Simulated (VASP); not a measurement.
# BaF2 (a cell with a defect) in VASP: a series of runs

Runs on BaF2 (a cell with a defect). Level: PBE0. Tasks: single point.

All numbers are computed with VASP 6.6.1; they aren't measurements. Logs are shortened: lines on timing, memory, paths and dates and some standing lists are left out, and cuts for length are marked.

### 1 The cell of the first run

The cell holds a defect, 24 atoms: a = 8.833 Å, b = 8.833 Å, c = 8.833 Å, α = 60.00°, β = 60.00°, γ = 60.00°.

### 2 Single point, PBE0, collinear spin

The input, POSCAR:

```
BaF2
1.0
    0.0000000000      6.2459912700      6.2459912700
    6.2459912700      0.0000000000      6.2459912700
    6.2459912700      6.2459912700      0.0000000000
Ba F
8 16
Direct
    0.0039752636      0.0039752636      0.0011297926
    0.0039752636      0.0039752636      0.4909196802
   -0.0024315881      0.5024315881      0.0000000000
   -0.0278291458      0.5278291458      0.5000000000
    0.5024315881     -0.0024315881      0.0000000000
    0.5278291458     -0.0278291458      0.5000000000
    0.4960247364      0.4960247364     -0.0011297926
    0.4960247364      0.4960247364      0.5090803198
    0.1279998660      0.1279998660      0.1220001340
    0.3287047231      0.3287047231      0.4212952769
    0.1712952769      0.1712952769      0.5787047231
    0.3720001340      0.3720001340      0.8779998660
    0.1235296440      0.6275408035      0.1301395617
    0.3764703560      0.8724591965      0.3812100092
    0.1235296440      0.6275408035      0.6187899908
    0.3764703560      0.8724591965      0.8698604383
    0.6275408035      0.1235296440      0.1301395617
    0.8724591965      0.3764703560      0.3812100092
    0.6275408035      0.1235296440      0.6187899908
    0.8724591965      0.3764703560      0.8698604383
    0.6130520497      0.6130520497      0.1369479503
    0.8845603993      0.8845603993      0.3654396007
    0.6154396007      0.6154396007      0.6345603993
    0.8869479503      0.8869479503      0.8630520497
```

The input, INCAR.step1:

```
SYSTEM = BaF2
ALGO     = Normal         ! electronic algorithm
EDIFF    = 1E-5           ! SCF threshold, eV
ENCUT    = 520            ! plane-wave cutoff, eV
GGA      = PE             ! functional
ISIF     = 2              ! what is computed and relaxed
ISMEAR   = -1             ! smearing method
ISPIN    = 2              ! spin polarisation
LASPH    = .TRUE.         ! aspherical terms in the spheres
LCHARG   = .FALSE.        ! write CHGCAR
LORBIT   = 11             ! projections on sites
LREAL    = Auto         
LUSENCCL = .FALSE.      
LWAVE    = .TRUE.         ! write WAVECAR
MAGMOM   = 0 0 0 0 0 0 0 0 0 0.53 0.53 0 0 0 0 0 0 0 0 0 0 0 0 0 ! initial moments
NBANDS   = 118            ! bands
NELECT   = 191.0        
NELM     = 150            ! most SCF steps
NUPDOWN  = 1.0            ! fixed moment
PREC     = Accurate       ! precision mode
SIGMA    = 0.01           ! smearing width, eV
```

The input, INCAR.step2:

```
SYSTEM = BaF2
AEXX     = 0.25           ! exact-exchange fraction
ALGO     = Normal         ! electronic algorithm
EDIFF    = 1E-6           ! SCF threshold, eV
ENCUT    = 520            ! plane-wave cutoff, eV
GGA      = PE             ! functional
ISIF     = 2              ! what is computed and relaxed
ISMEAR   = -1             ! smearing method
ISPIN    = 2              ! spin polarisation
ISTART   = 1            
LASPH    = .TRUE.         ! aspherical terms in the spheres
LCHARG   = .FALSE.        ! write CHGCAR
LHFCALC  = .TRUE.         ! exact exchange
LORBIT   = 11             ! projections on sites
LREAL    = Auto         
LUSENCCL = .FALSE.      
LWAVE    = .FALSE.        ! write WAVECAR
MAGMOM   = 0 0 0 0 0 0 0 0 0 0.53 0.53 0 0 0 0 0 0 0 0 0 0 0 0 0 ! initial moments
NBANDS   = 118            ! bands
NELECT   = 191.0        
NELM     = 150            ! most SCF steps
NUPDOWN  = 1.0            ! fixed moment
PREC     = Accurate       ! precision mode
PRECFOCK = Fast         
SIGMA    = 0.01           ! smearing width, eV
```

The input, KPOINTS:

```
k-points
0
G
  1 1 1
  0 0 0
```

Potentials or basis: VASP PAW PBE potentials, release 64 (Ba_sv, F).

On the command line:

```
$ cat potpaw_PBE.64/Ba_sv/POTCAR potpaw_PBE.64/F/POTCAR > POTCAR
$ cp INCAR.step1 INCAR
$ mpirun -np 1 vasp_gam > vasp.out
$ cp INCAR.step2 INCAR
$ mpirun -np 1 vasp_gam > vasp.out
```

OUTCAR:

```text
SYSTEM = BaF2
   AEXX = 0.25
   EDIFF = 1E-6
   ENCUT = 520
   GGA = PE
   ISIF = 2
   ISMEAR = -1
   ISPIN = 2
   ISTART = 1
   LASPH = .TRUE.
   LHFCALC = .TRUE.
   LORBIT = 11
   LREAL = Auto
   NELECT = 191.0
   NELM = 150
   NUPDOWN = 1.0
   PREC = Accurate
   PRECFOCK = Fast

 ion  position               nearest neighbor table
   1  0.004  0.004  0.001-  22 2.63   9 2.66  24 2.69  16 2.69  20 2.69  17 2.72  13 2.72  11 3.07
                             4 4.31   6 4.31   2 4.33   5 4.37   3 4.37   7 4.42   7 4.42   5 4.46
   2  0.004  0.004  0.491-  22 2.63   9 2.66  24 2.69  14 2.69  18 2.69  15 2.72  19 2.72  11 3.07
                             4 4.31   6 4.31   1 4.33   5 4.37   3 4.37   8 4.42   8 4.42   5 4.46
   3  0.998  0.502  0.000-   9 2.70  12 2.70  13 2.75  15 2.75  18 2.75  20 2.75  21 2.78  24 2.78
                             2 4.37   8 4.37   7 4.37   1 4.37   5 4.37   4 4.42   4 4.42   5 4.46
   4  0.972  0.528  0.500-  22 2.58  23 2.58  10 2.64  11 2.64  18 2.68  20 2.68  13 2.68  15 2.68
                             6 3.92   2 4.31   8 4.31   7 4.31   1 4.31   3 4.42   3 4.42   7 4.53
   5  0.502  0.998  0.000-   9 2.70  12 2.70  14 2.75  16 2.75  17 2.75  19 2.75  21 2.78  24 2.78
                             2 4.37   8 4.37   7 4.37   1 4.37   3 4.37   6 4.42   6 4.42   3 4.46
   6  0.528  0.972  0.500-  22 2.58  23 2.58  10 2.64  11 2.64  17 2.68  19 2.68  14 2.68  16 2.68
                             4 3.92   2 4.31   8 4.31   7 4.31   1 4.31   5 4.42   5 4.42   7 4.53
   7  0.496  0.496  0.999-  23 2.63  12 2.66  21 2.69  13 2.69  17 2.69  16 2.72  20 2.72  10 3.07
                             4 4.31   6 4.31   8 4.33   3 4.37   5 4.37   1 4.42   1 4.42   5 4.46
   8  0.496  0.496  0.509-  23 2.63  12 2.66  21 2.69  15 2.69  19 2.69  18 2.72  14 2.72  10 3.07
                             4 4.31   6 4.31   7 4.33   3 4.37   5 4.37   2 4.42   2 4.42   5 4.46
   9  0.128  0.128  0.122-   2 2.66   1 2.66   3 2.70   5 2.70
  10  0.329  0.329  0.421-   4 2.64   6 2.64   7 3.07   8 3.07
  11  0.171  0.171  0.579-   4 2.64   6 2.64   1 3.07   2 3.07
  12  0.372  0.372  0.878-   8 2.66   7 2.66   3 2.70   5 2.70
  13  0.124  0.628  0.130-   4 2.68   7 2.69   1 2.72   3 2.75
  14  0.376  0.872  0.381-   6 2.68   2 2.69   8 2.72   5 2.75
[... 8 lines left out ...]
  23  0.615  0.615  0.635-   4 2.58   6 2.58   8 2.63   7 2.63
  24  0.887  0.887  0.863-   1 2.69   2 2.69   3 2.78   5 2.78

  LATTYP: Found a face centered cubic cell.
 ALAT       =    12.4919825400

  Lattice vectors:

 A1 = (   0.0000000000,   6.2459912700,   6.2459912700)
 A2 = (   6.2459912700,   0.0000000000,   6.2459912700)
 A3 = (   6.2459912700,   6.2459912700,   0.0000000000)

Analysis of symmetry for initial positions (statically):
=====================================================================
 Subroutine PRICEL returns:
 Original cell was already a primitive cell.

 Routine SETGRP: Setting up the symmetry group for a
 face centered cubic supercell.

 Subroutine GETGRP returns: Found  8 space group operations
 (whereof  2 operations were pure point group operations)
 out of a pool of 48 trial point group operations.

The static configuration has the point symmetry C_1h.
 The point group associated with its full space group is D_2h.

Analysis of symmetry for dynamics (positions and initial velocities):
=====================================================================
 Subroutine PRICEL returns:
 Original cell was already a primitive cell.

 Routine SETGRP: Setting up the symmetry group for a
 face centered cubic supercell.

 Subroutine GETGRP returns: Found  8 space group operations
 (whereof  2 operations were pure point group operations)
 out of a pool of 48 trial point group operations.

The dynamic configuration has the point symmetry C_1h.
 The point group associated with its full space group is D_2h.

Analysis of structural, dynamic, and magnetic symmetry:
=====================================================================
 Subroutine PRICEL returns:
 Original cell was already a primitive cell.

 Routine SETGRP: Setting up the symmetry group for a
 face centered cubic supercell.

 Subroutine GETGRP returns: Found  8 space group operations
 (whereof  2 operations were pure point group operations)
 out of a pool of 48 trial point group operations.

The overall configuration has the point symmetry C_1h.
 The point group associated with its full space group is D_2h.

 Subroutine INISYM returns: Found  8 space group operations
 (whereof  2 operations are pure point group operations),
 and found     1 'primitive' translations

[... 122 lines left out ...]
   POTIM  = 0.5000    time-step for ionic-motion
   TEBEG  =    0.0;   TEEND  =   0.0 temperature during run
   PSTRESS=    0.0 pullay stress
   NELECT =     191.0000    total number of electrons
   NUPDOWN=       1.0000    fix difference up-down
   EMIN   =  10.00;   EMAX   =-10.00  energy-range for DOS
   EFERMI =   0.00;   METHOD = LEGACY
   ISMEAR =    -1;   SIGMA  =   0.01  broadening in eV -4-tet -1-fermi 0-gaus
   EFERMI_NEDOS =   21; number of points for ismear=-14 and -15
   IALGO  =     38    algorithm
   IMIX   =      1    mixing-type and parameters
     AMIX     =   0.40;   BMIX     =  1.00
     AMIX_MAG =   1.60;   BMIX_MAG =  1.00
  volume/ion in A,a.u.               =      20.31       137.03
  Fermi-wavevector in a.u.,A,eV,Ry     =   1.198049  2.263984 19.528733  1.435321
  Thomas-Fermi vector in A             =   2.333948
   LORBIT       =     11    0 simple, 1 ext, 2 COOP (PROOUT), +10 PAW based schemes
   GGA     = PE    functional components
   LHFCALC =     T    Hartree Fock is set to
   PRECFOCK=fast      Normal, Fast or Accurate (Low or Medium for compatibility)
   ENCUT4O =  -1.0   cutoff for four orbital integrals eV
   NKREDX  =     1    reduce k-point grid by
   NKREDY  =     1    reduce k-point grid by
   NKREDZ  =     1    reduce k-point grid by
   AEXX    =    0.2500 exact exchange contribution
   HFSCREEN=    0.0000 screening length (either q_TF or 0.3 A-1)
   HFSCREENC=   0.0000 screening length for correlation (either q_TF or 0.3 A-1)
   ENCUTFOCK=  -1.0 apply spherical cutoff to Coloumb kernel
   IVDW    =     0    specifies the selected vdW correction
   LEPSILON=     F    determine dielectric tensor
   LRPA    =     F    only Hartree local field effects (RPA)
 spin polarized calculation
  energy-cutoff  :      520.00
  volume of cell :      487.34
 maximum number of plane-waves:      6662
 NGX is ok and might be reduce to    70
  NGX = 36; NGY = 36; NGZ = 36

 number of electron     190.9999984 magnetization       0.9999999

 Free energy of the ion-electron system (eV)
  ---------------------------------------------------
  ext. energy  EPLUGINS =         0.00000000
  ---------------------------------------------------
  free energy    TOTEN  =      -166.86826396 eV

  energy without entropy =     -166.86826396  energy(sigma->0) =     -166.86826396

 E-fermi :  -3.6923     XC(G=0):  -6.6817

 val. band max:       -4.0291981800   @ k =   0.0000   0.0000   0.0000
 cond. band min:      -0.6456295659   @ k =   0.0000   0.0000   0.0000
 fundamental gap:      3.3835686142
 Fermi energy:        -3.6922687295

 spin component 1

 k-point     1 :       0.0000    0.0000    0.0000
  band No.  band energies     occupation
      1     -28.5880      1.00000
      2     -28.0587      1.00000
      3     -27.9537      1.00000
      4     -27.9346      1.00000
      5     -27.8567      1.00000
      6     -27.8470      1.00000
[... 99 lines left out ...]
    106       7.7976      0.00000
    107       7.8110      0.00000
 Fermi energy:        -3.6922687295

 spin component 2

 k-point     1 :       0.0000    0.0000    0.0000
  band No.  band energies     occupation
      1     -28.2427      1.00000
      2     -27.9518      1.00000
      3     -27.9464      1.00000
      4     -27.9332      1.00000
      5     -27.8584      1.00000
      6     -27.8456      1.00000
[... 99 lines left out ...]
    106       7.7988      0.00000
    107       7.8166      0.00000
 [bands above 107 left out]

------------------------ aborting loop because EDIFF is reached ----------------------------------------

  FORCE on cell =-STRESS in cart. coord.  units (eV):
  Direction    XX          YY          ZZ          XY          YZ          ZX
  --------------------------------------------------------------------------------------
  -------------------------------------------------------------------------------------
  Total       -1.8848686     -1.8848686     -5.1725332     -2.4158893     -0.0000000     -0.0000000
  in kB       -6.1966582     -6.1966582    -17.0051220     -7.9424320     -0.0000000     -0.0000000
  external PRESSURE =      -9.7994794 kB  Pullay stress =       0.0000000 kB

 VOLUME and BASIS-vectors are now :
 -----------------------------------------------------------------------------
  energy-cutoff  :      520.00
  volume of cell :      487.34
      direct lattice vectors                 reciprocal lattice vectors
     0.000000000  6.245991270  6.245991270    -0.080051345  0.080051345  0.080051345
     6.245991270  0.000000000  6.245991270     0.080051345 -0.080051345  0.080051345
     6.245991270  6.245991270  0.000000000     0.080051345  0.080051345 -0.080051345

 POSITION                                       TOTAL-FORCE (eV/Angst)
 -----------------------------------------------------------------------------------
      0.03189      0.03189      0.04966        -0.035598     -0.035598      0.023479
      3.09111      3.09111      0.04966         0.035598      0.035598      0.023479
      3.13818      6.23080      9.36899         0.015513     -0.015513      0.000000
      6.41981      9.19517      9.36899        -0.002857      0.002857      0.000000
      6.23080      3.13818      9.36899        -0.015513      0.015513      0.000000
      9.19517      6.41981      9.36899         0.002857     -0.002857      0.000000
[... 16 lines left out ...]
      7.80749      7.80749      7.68806         0.000000      0.000000     -0.038016
     10.93048     10.93048     11.07974         0.000000      0.000000     -0.015974
 -----------------------------------------------------------------------------------
    total drift:                               -0.000001      0.000001     -0.000000

  FREE ENERGIE OF THE ION-ELECTRON SYSTEM (eV)
  ---------------------------------------------------
  free  energy   TOTEN  =      -166.8682639616 eV

  energy  without entropy=     -166.8682639616  energy(sigma->0) =     -166.86826396

 total charge

# of ion       s       p       d       tot
------------------------------------------
    1        1.992   5.646   0.181   7.820
    2        1.992   5.646   0.181   7.820
    3        1.990   5.645   0.162   7.797
    4        1.996   5.659   0.212   7.868
    5        1.990   5.645   0.162   7.797
    6        1.996   5.659   0.212   7.868
[... 16 lines left out ...]
   23        1.744   4.406   0.000   6.150
   24        1.740   4.387   0.000   6.127
--------------------------------------------------
tot         43.829 115.153   1.474 160.456

 magnetization (x)

# of ion       s       p       d       tot
------------------------------------------
    1       -0.000   0.001   0.000   0.001
    2       -0.000   0.001   0.000   0.001
    3       -0.000  -0.000  -0.000  -0.000
    4       -0.000  -0.001  -0.003  -0.004
    5       -0.000  -0.000  -0.000  -0.000
    6       -0.000  -0.001  -0.003  -0.004
[... 16 lines left out ...]
   23        0.000   0.000   0.000   0.000
   24        0.000   0.001   0.000   0.001
--------------------------------------------------
tot          0.014   0.923  -0.005   0.931
```

Wall time 7.1 min (1 × NVIDIA H100 80GB with 1 thread of AMD EPYC 7R13 (Zen 3), shared host); peak memory 1.6 GiB.

What came out:

```
Free energy                                           : -166.8683 eV
Largest force                                         : 0.064 eV/Å
Net moment                                            : 1.00 μB per cell
Site moments                                          : Ba +0.00, -0.00 (each value once); F +0.00, +0.47 (each value once) μB
Valence electrons inside the program's atomic spheres : Ba 7.82, 7.80, 7.87 (each value once); F 6.14, 5.99, 6.13, 6.15 (each value once)
```

Forces on the atoms (eV/Å):
```
Ba  -0.036 -0.036  0.023
Ba   0.036  0.036  0.023
Ba   0.016 -0.016  0.000
Ba  -0.003  0.003  0.000
Ba  -0.016  0.016  0.000
Ba   0.003 -0.003  0.000
Ba   0.036  0.036 -0.023
Ba  -0.036 -0.036 -0.023
F    0.000  0.000  0.017
F    0.000  0.000  0.064
F    0.000  0.000 -0.064
F    0.000  0.000 -0.017
F   -0.005 -0.004 -0.006
F   -0.004 -0.005  0.006
F    0.004  0.005 -0.006
F    0.005  0.004  0.006
F   -0.004 -0.005 -0.006
F   -0.005 -0.004  0.006
F    0.005  0.004 -0.006
F    0.004  0.005  0.006
F    0.000  0.000  0.016
F    0.000  0.000  0.038
F    0.000  0.000 -0.038
F    0.000  0.000 -0.016
```

Caveat: the k points lie up to 0.87 Å⁻¹ apart, too coarse for converged energies, forces and pressures; the cell carries a net charge on a neutralising background, which shifts energy and pressure; the cell is charged against a uniform background, so pressure and absolute levels hang on convention; the PAW data sets were made with another functional, which shifts forces and pressure a little; spin-orbit coupling is left out, which moves the levels of the heavy elements; the total moment is fixed, so each spin has its own Fermi level and the state may be an excited one.

### 3 Single point, PBE0, collinear spin

The input, POSCAR:

```
BaF2
1.0
    0.0000000000      6.2459912700      6.2459912700
    6.2459912700      0.0000000000      6.2459912700
    6.2459912700      6.2459912700      0.0000000000
Ba F
8 16
Direct
    0.0000000000      0.0000000000      0.0000000000
    0.0000000000      0.0000000000      0.5000000000
    0.0000000000      0.5000000000      0.0000000000
    0.0000000000      0.5000000000      0.5000000000
    0.5000000000      0.0000000000      0.0000000000
    0.5000000000      0.0000000000      0.5000000000
    0.5000000000      0.5000000000      0.0000000000
    0.5000000000      0.5000000000      0.5000000000
    0.1250000000      0.1250000000      0.1250000000
    0.3289704770      0.3289704770      0.4210295230
    0.1710295230      0.1710295230      0.5789704770
    0.3750000000      0.3750000000      0.8750000000
    0.1250000000      0.6250000000      0.1250000000
    0.3750000000      0.8750000000      0.3750000000
    0.1250000000      0.6250000000      0.6250000000
    0.3750000000      0.8750000000      0.8750000000
    0.6250000000      0.1250000000      0.1250000000
    0.8750000000      0.3750000000      0.3750000000
    0.6250000000      0.1250000000      0.6250000000
    0.8750000000      0.3750000000      0.8750000000
    0.6250000000      0.6250000000      0.1250000000
    0.8750000000      0.8750000000      0.3750000000
    0.6250000000      0.6250000000      0.6250000000
    0.8750000000      0.8750000000      0.8750000000
```

The input, INCAR.step1:

```
SYSTEM = BaF2
PREC = Accurate
ENCUT = 520
EDIFF = 1E-5
ISMEAR = -1
SIGMA = 0.01
LREAL = Auto
LASPH = .True.
NELM = 150
ALGO = Normal
ISIF = 2
LWAVE = .True.
LCHARG = .False.
ISPIN = 2
MAGMOM = 0 0 0 0 0 0 0 0 0 0.53 0.53 0 0 0 0 0 0 0 0 0 0 0 0 0
LORBIT = 11
NUPDOWN = 1.0
GGA = PE
NELECT = 191.0
NBANDS = 118
LUSENCCL = .False.
```

The input, INCAR.step2:

```
SYSTEM = BaF2
PREC = Accurate
ENCUT = 520
EDIFF = 1E-7
ISMEAR = -1
SIGMA = 0.01
LREAL = Auto
LASPH = .True.
NELM = 150
ALGO = Normal
ISIF = 2
LWAVE = .False.
LCHARG = .False.
ISPIN = 2
MAGMOM = 0 0 0 0 0 0 0 0 0 0.53 0.53 0 0 0 0 0 0 0 0 0 0 0 0 0
LORBIT = 11
NUPDOWN = 1.0
GGA = PE
LHFCALC = .True.
AEXX = 0.25
PRECFOCK = Fast
ISTART = 1
NELECT = 191.0
NBANDS = 118
LUSENCCL = .False.
```

The input, KPOINTS:

```
Automatic mesh
0
Gamma
  1 1 1
  0 0 0
```

Potentials or basis: VASP PAW PBE potentials, release 64 (Ba_sv, F).

On the command line:

```
$ cat potpaw_PBE.64/Ba_sv/POTCAR potpaw_PBE.64/F/POTCAR > POTCAR
$ cp INCAR.step1 INCAR
$ mpirun -np 1 vasp_gam > vasp.out
$ cp INCAR.step2 INCAR
$ mpirun -np 1 vasp_gam > vasp.out
```

Run time: 11 min. Hardware: 1 × NVIDIA H100 80GB with 1 thread of AMD EPYC 7R13 (Zen 3), shared host; peak memory 1.7 GiB.

The run converged. Its results:

| Property | Result |
| --- | --- |
| Free energy | -165.8484 eV |
| Largest force | 3.861 eV/Å |
| Net moment | 1.00 μB per cell |
| Site moments | Ba +0.00, -0.01 (each value once); F +0.00, +0.46, +0.01 (each value once) μB |
| Valence electrons inside the program's atomic spheres | Ba 7.81, 7.82, 7.89 (each value once); F 6.13, 6.02 (each value once) |

Forces on the atoms (eV/Å):
```
Ba   0.449  0.449 -0.323
Ba  -0.449 -0.449 -0.323
Ba  -0.049  0.049  0.000
Ba   2.730 -2.730  0.000
Ba   0.049 -0.049  0.000
Ba  -2.730  2.730  0.000
Ba  -0.449 -0.449  0.323
Ba   0.449  0.449  0.323
F    0.000  0.000 -0.143
F    0.000  0.000  0.933
F    0.000  0.000 -0.933
F    0.000  0.000  0.143
F    0.057  0.250  0.117
F    0.250  0.057 -0.117
F   -0.250 -0.057  0.117
F   -0.057 -0.250 -0.117
F    0.250  0.057  0.117
F    0.057  0.250 -0.117
F   -0.057 -0.250  0.117
F   -0.250 -0.057 -0.117
F    0.000  0.000 -0.441
F    0.000  0.000  0.237
F    0.000  0.000 -0.237
F    0.000  0.000  0.441
```

Caveat: the k points lie up to 0.87 Å⁻¹ apart, too coarse for converged energies, forces and pressures; the cell carries a net charge on a neutralising background, which shifts energy and pressure; the cell is charged against a uniform background, so pressure and absolute levels hang on convention; the PAW data sets were made with another functional, which shifts forces and pressure a little; spin-orbit coupling is left out, which moves the levels of the heavy elements; the total moment is fixed, so each spin has its own Fermi level and the state may be an excited one.
